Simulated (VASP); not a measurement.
# KBa3 (Pm-3m) in VASP: a series of runs

Runs on KBa3. Level: PBEsol. Tasks: single point.

All numbers are computed with VASP 6.6.1; they aren't measurements. Logs are shortened: lines on timing, memory, paths and dates and some standing lists are left out, and cuts for length are marked.

### 1 The cell of the first run

It takes space group Pm-3m (No. 221, cubic). Conventional cell: a = 6.590 Å, b = 6.590 Å, c = 6.590 Å, α = 90.00°, β = 90.00°, γ = 90.00°.

### 2 Single point, PBEsol (Na replaced by K, lengths x 1.027, strained)

Input file INCAR:

```
SYSTEM = KBa3
PREC = Accurate
ENCUT = 520
EDIFF = 1E-6
ISMEAR = 0
SIGMA = 0.1
LREAL = .FALSE.
LASPH = .TRUE.
NELM = 100
ALGO = Normal
ISIF = 2
LWAVE = .FALSE.
LCHARG = .FALSE.
GGA = PS
NBANDS = 28
```

Input file KPOINTS:

```
regular mesh
0
G
  4 4 4
  0 0 0
```

Input file POSCAR:

```
KBa3
1.0
    6.5904889742      0.0000000000      0.0000000000
    0.0000000000      6.5904889742      0.0000000000
    0.0000000000      0.0000000000      6.5904889742
K Ba
1 3
Direct
    0.0000000000      0.0000000000      0.0000000000
    0.0000000000      0.5000000000      0.5000000000
    0.5000000000      0.0000000000      0.5000000000
    0.5000000000      0.5000000000      0.0000000000
```

Potentials or basis: VASP PAW PBE potentials, release 64 (K_sv, Ba_sv).

The run is started by

```console
$ cat potpaw_PBE.64/K_sv/POTCAR potpaw_PBE.64/Ba_sv/POTCAR > POTCAR
$ mpirun -np 1 vasp_std > vasp.out
```

OUTCAR:

```text
SYSTEM = KBa3
   PREC = Accurate
   ENCUT = 520
   EDIFF = 1E-6
   ISMEAR = 0
   LREAL = .FALSE.
   LASPH = .TRUE.
   NELM = 100
   ISIF = 2
   GGA = PS

 ion  position               nearest neighbor table
   1  0.000  0.000  0.000-
   2  0.000  0.500  0.500-   3 4.66   4 4.66   4 4.66   3 4.66   3 4.66   4 4.66   4 4.66   3 4.66

   3  0.500  0.000  0.500-   2 4.66   4 4.66   4 4.66   2 4.66   4 4.66   4 4.66   2 4.66   2 4.66

   4  0.500  0.500  0.000-   2 4.66   3 4.66   2 4.66   3 4.66   3 4.66   3 4.66   2 4.66   2 4.66

  LATTYP: Found a simple cubic cell.
 ALAT       =     6.5904889742

  Lattice vectors:

 A1 = (   6.5904889742,   0.0000000000,   0.0000000000)
 A2 = (   0.0000000000,   6.5904889742,   0.0000000000)
 A3 = (   0.0000000000,   0.0000000000,   6.5904889742)

Analysis of symmetry for initial positions (statically):
=====================================================================
 Subroutine PRICEL returns:
 Original cell was already a primitive cell.

 Routine SETGRP: Setting up the symmetry group for a
 simple cubic supercell.

 Subroutine GETGRP returns: Found 48 space group operations
 (whereof 48 operations were pure point group operations)
 out of a pool of 48 trial point group operations.

The static configuration has the point symmetry O_h .

Analysis of symmetry for dynamics (positions and initial velocities):
=====================================================================
 Subroutine PRICEL returns:
 Original cell was already a primitive cell.

 Routine SETGRP: Setting up the symmetry group for a
 simple cubic supercell.

 Subroutine GETGRP returns: Found 48 space group operations
 (whereof 48 operations were pure point group operations)
 out of a pool of 48 trial point group operations.

The dynamic configuration has the point symmetry O_h .

 Subroutine INISYM returns: Found 48 space group operations
 (whereof 48 operations are pure point group operations),
 and found     1 'primitive' translations

----------------------------------------------------------------------------------------

                                     Primitive cell

  volume of cell :     286.2549

  direct lattice vectors                    reciprocal lattice vectors
     6.590488974  0.000000000  0.000000000     0.151733810  0.000000000  0.000000000
     0.000000000  6.590488974  0.000000000     0.000000000  0.151733810  0.000000000
     0.000000000  0.000000000  6.590488974     0.000000000  0.000000000  0.151733810
[... 73 lines left out ...]
   EDIFF  = 0.1E-05   stopping-criterion for ELM
   LREAL  =      F    real-space projection
   EDIFFG = 0.1E-04   stopping-criterion for IOM
   NSW    =      0    number of steps for IOM
   IBRION =     -1    ionic relax: 0-MD 1-quasi-New 2-CG
   NFREE  =      0    steps in history (QN), initial steepest desc. (CG)
   ISIF   =      2    stress and relaxation
   ISYM   =      2    0-nonsym 1-usesym 2-fastsym
   POTIM  = 0.5000    time-step for ionic-motion
   TEBEG  =    0.0;   TEEND  =   0.0 temperature during run
   PSTRESS=    0.0 pullay stress
   NELECT =      39.0000    total number of electrons
   NUPDOWN=      -1.0000    fix difference up-down
   EMIN   =  10.00;   EMAX   =-10.00  energy-range for DOS
   EFERMI =   0.00;   METHOD = LEGACY
   ISMEAR =     0;   SIGMA  =   0.10  broadening in eV -4-tet -1-fermi 0-gaus
   EFERMI_NEDOS =   21; number of points for ismear=-14 and -15
   IALGO  =     38    algorithm
   IMIX   =      4    mixing-type and parameters
     AMIX     =   0.40;   BMIX     =  1.00
     AMIX_MAG =   1.60;   BMIX_MAG =  1.00
  volume/ion in A,a.u.               =      71.56       482.94
  Fermi-wavevector in a.u.,A,eV,Ry     =   0.842388  1.591882  9.654928  0.709617
  Thomas-Fermi vector in A             =   1.957086
   LORBIT       =      0    0 simple, 1 ext, 2 COOP (PROOUT), +10 PAW based schemes
   GGA     = PS    functional components
   LHFCALC =     F    Hartree Fock is set to
   AEXX    =    0.0000 exact exchange contribution
   IVDW    =     0    specifies the selected vdW correction
   LEPSILON=     F    determine dielectric tensor
   LRPA    =     F    only Hartree local field effects (RPA)
 non-spin polarized calculation
 Gauss-broadening in eV      SIGMA  =   0.10
  energy-cutoff  :      520.00
  volume of cell :      286.25
 maximum number of plane-waves:      7809
 NGX is ok and might be reduce to    50
   NGX = 25   NGY = 25   NGZ = 25

 number of electron      38.9999994 magnetization

 Free energy of the ion-electron system (eV)
  ---------------------------------------------------
  ext. energy  EPLUGINS =         0.00000000
  ---------------------------------------------------
  free energy    TOTEN  =        -7.00780306 eV

  energy without entropy =       -6.96653881  energy(sigma->0) =       -6.98717093

 E-fermi :   0.8432     XC(G=0):  -6.7971

 val. band max:        0.8239731970   @ k =   0.5000   0.2500   0.0000
 cond. band min:       0.8486384140   @ k =   0.2500   0.0000   0.0000
 fundamental gap:      0.0246652170
 Fermi energy:         0.8432092897

 k-point     1 :       0.0000    0.0000    0.0000
  band No.  band energies     occupation
      1     -30.3922      2.00000
      2     -28.4812      2.00000
      3     -28.4592      2.00000
      4     -28.4592      2.00000
      5     -13.9614      2.00000
      6     -13.9614      2.00000
[... 299 lines left out ...]
     27       2.2290      0.00000
     28       2.7260      0.00000

------------------------ aborting loop because EDIFF is reached ----------------------------------------

  FORCE on cell =-STRESS in cart. coord.  units (eV):
  Direction    XX          YY          ZZ          XY          YZ          ZX
  --------------------------------------------------------------------------------------
  -------------------------------------------------------------------------------------
  Total       -1.4994789     -1.4994789     -1.4994789      0.0000000      0.0000000     -0.0000000
  in kB       -8.3926291     -8.3926291     -8.3926291      0.0000000      0.0000000     -0.0000000
  external PRESSURE =      -8.3926291 kB  Pullay stress =       0.0000000 kB

 VOLUME and BASIS-vectors are now :
 -----------------------------------------------------------------------------
  energy-cutoff  :      520.00
  volume of cell :      286.25
      direct lattice vectors                 reciprocal lattice vectors
     6.590488974  0.000000000  0.000000000     0.151733810  0.000000000  0.000000000
     0.000000000  6.590488974  0.000000000     0.000000000  0.151733810  0.000000000
     0.000000000  0.000000000  6.590488974     0.000000000  0.000000000  0.151733810

 POSITION                                       TOTAL-FORCE (eV/Angst)
 -----------------------------------------------------------------------------------
      0.00000      0.00000      0.00000         0.000000      0.000000      0.000000
      0.00000      3.29524      3.29524         0.000000      0.000000      0.000000
      3.29524      0.00000      3.29524         0.000000      0.000000      0.000000
      3.29524      3.29524      0.00000         0.000000      0.000000      0.000000
 -----------------------------------------------------------------------------------
    total drift:                                0.000000     -0.000000      0.000000

  FREE ENERGIE OF THE ION-ELECTRON SYSTEM (eV)
  ---------------------------------------------------
  free  energy   TOTEN  =        -7.0078030557 eV

  energy  without entropy=       -6.9665388078  energy(sigma->0) =       -6.98717093
```

OSZICAR:

```text
N       E                     dE             d eps       ncg     rms          rms(c)
DAV:   1     0.313095494760E+03    0.31310E+03   -0.15142E+04   560   0.111E+03
DAV:   2     0.154814605270E+02   -0.29761E+03   -0.29309E+03   840   0.248E+02
DAV:   3    -0.611393986378E+01   -0.21595E+02   -0.21306E+02   760   0.668E+01
DAV:   4    -0.703301168514E+01   -0.91907E+00   -0.91609E+00   952   0.100E+01
DAV:   5    -0.704860844101E+01   -0.15597E-01   -0.15583E-01   748   0.126E+00    0.297E+00
DAV:   6    -0.701266787988E+01    0.35941E-01   -0.84055E-02   828   0.118E+00    0.196E+00
DAV:   7    -0.700791847458E+01    0.47494E-02   -0.88547E-02   728   0.135E+00    0.519E-01
DAV:   8    -0.700788759649E+01    0.30878E-04   -0.18365E-02   708   0.459E-01    0.903E-02
DAV:   9    -0.700782379561E+01    0.63801E-04   -0.65177E-04   788   0.725E-02    0.613E-02
DAV:  10    -0.700780728650E+01    0.16509E-04   -0.17922E-04   788   0.636E-02    0.249E-02
DAV:  11    -0.700780419735E+01    0.30891E-05   -0.23965E-05   716   0.258E-02    0.593E-03
DAV:  12    -0.700780306614E+01    0.11312E-05   -0.48440E-06   532   0.697E-03    0.215E-03
DAV:  13    -0.700780305572E+01    0.10419E-07   -0.21951E-07   388   0.266E-03
   1 F= -.70078031E+01 E0= -.69871709E+01  d E =-.412642E-01
```

stdout:

```text
POSCAR found type information on POSCAR K Ba
 POSCAR found :  2 types and       4 ions
 scaLAPACK will be used
 -----------------------------------------------------------------------------
|                                                                             |
|                                                                             |
|     You enforced a specific xc type in the INCAR file but a different       |
|     I HOPE YOU KNOW WHAT YOU ARE DOING!                                     |
|                                                                             |
 -----------------------------------------------------------------------------

 LDA part: xc-table for (Slater+PW92), standard interpolation
 POSCAR, INCAR and KPOINTS ok, starting setup
 FFT: planning ... GRIDC
 FFT: planning ... GRID_SOFT
 FFT: planning ... GRID
 WAVECAR not read
 entering main loop
```

Wall time 42 s (1 thread of Intel Xeon 6975P-C (Granite Rapids), shared host); peak memory 0.37 GiB.

Results:

| Item | Value |
| --- | --- |
| Free energy | -7.0078 eV |
| Pressure | -0.8 GPa |
| Band gap on the k mesh | zero (an odd number of electrons rules out a gap without spin polarisation) |

Caveat: the cell differs from its parent crystal (Na replaced by K, lengths x 1.027, strained); the PAW data sets were made with another functional, which shifts forces and pressure a little; spin-orbit coupling is left out, which moves the levels of the heavy elements.

### 3 Single point, PBEsol (Na replaced by K, lengths x 1.027, strained)

Changes to INCAR since step 2:

```diff
@@ -9,3 +9,3 @@
 NELM = 100
-ALGO = Normal
+ALGO = Fast
 ISIF = 2
```

Input file KPOINTS:

```
regular mesh
0
G
  6 6 6
  0 0 0
```

POSCAR is that of step 2.

Potentials or basis: VASP PAW PBE potentials, release 64 (K_sv, Ba_sv).

The run is started by

```console
$ cat potpaw_PBE.64/K_sv/POTCAR potpaw_PBE.64/Ba_sv/POTCAR > POTCAR
$ mpirun -np 1 vasp_std > vasp.out
```

Run time: 4.2 min. Hardware: 1 thread of Intel Xeon 6975P-C (Granite Rapids), shared host; peak memory 0.45 GiB.

The run converged. Its results:

```
Free energy            : -7.0427 eV
Pressure               : -0.9 GPa
Band gap on the k mesh : zero (an odd number of electrons rules out a gap without spin polarisation)
```

Levels at points of the mesh, in eV from the Fermi level:
```csv
k point,band 17,band 18,band 19,band 20,band 21,band 22,band 23,band 24
"(0.00, 0.00, 0.00)",-2.63,-0.69,-0.31,-0.31,0.17,0.17,0.17,1.54
"(0.50, 0.00, 0.00)",-1.67,-1.38,-0.11,0.48,0.49,0.50,0.50,0.93
"(0.50, 0.50, 0.00)",-0.81,-0.81,-0.59,-0.49,0.55,0.57,0.76,0.76
"(0.50, 0.50, 0.50)",-0.73,-0.73,-0.73,-0.73,0.67,0.67,0.67,0.70
```

Caveat: the cell differs from its parent crystal (Na replaced by K, lengths x 1.027, strained); the PAW data sets were made with another functional, which shifts forces and pressure a little; spin-orbit coupling is left out, which moves the levels of the heavy elements.

The gap in the log of VASP goes by the Fermi energy; the results here count the filled bands.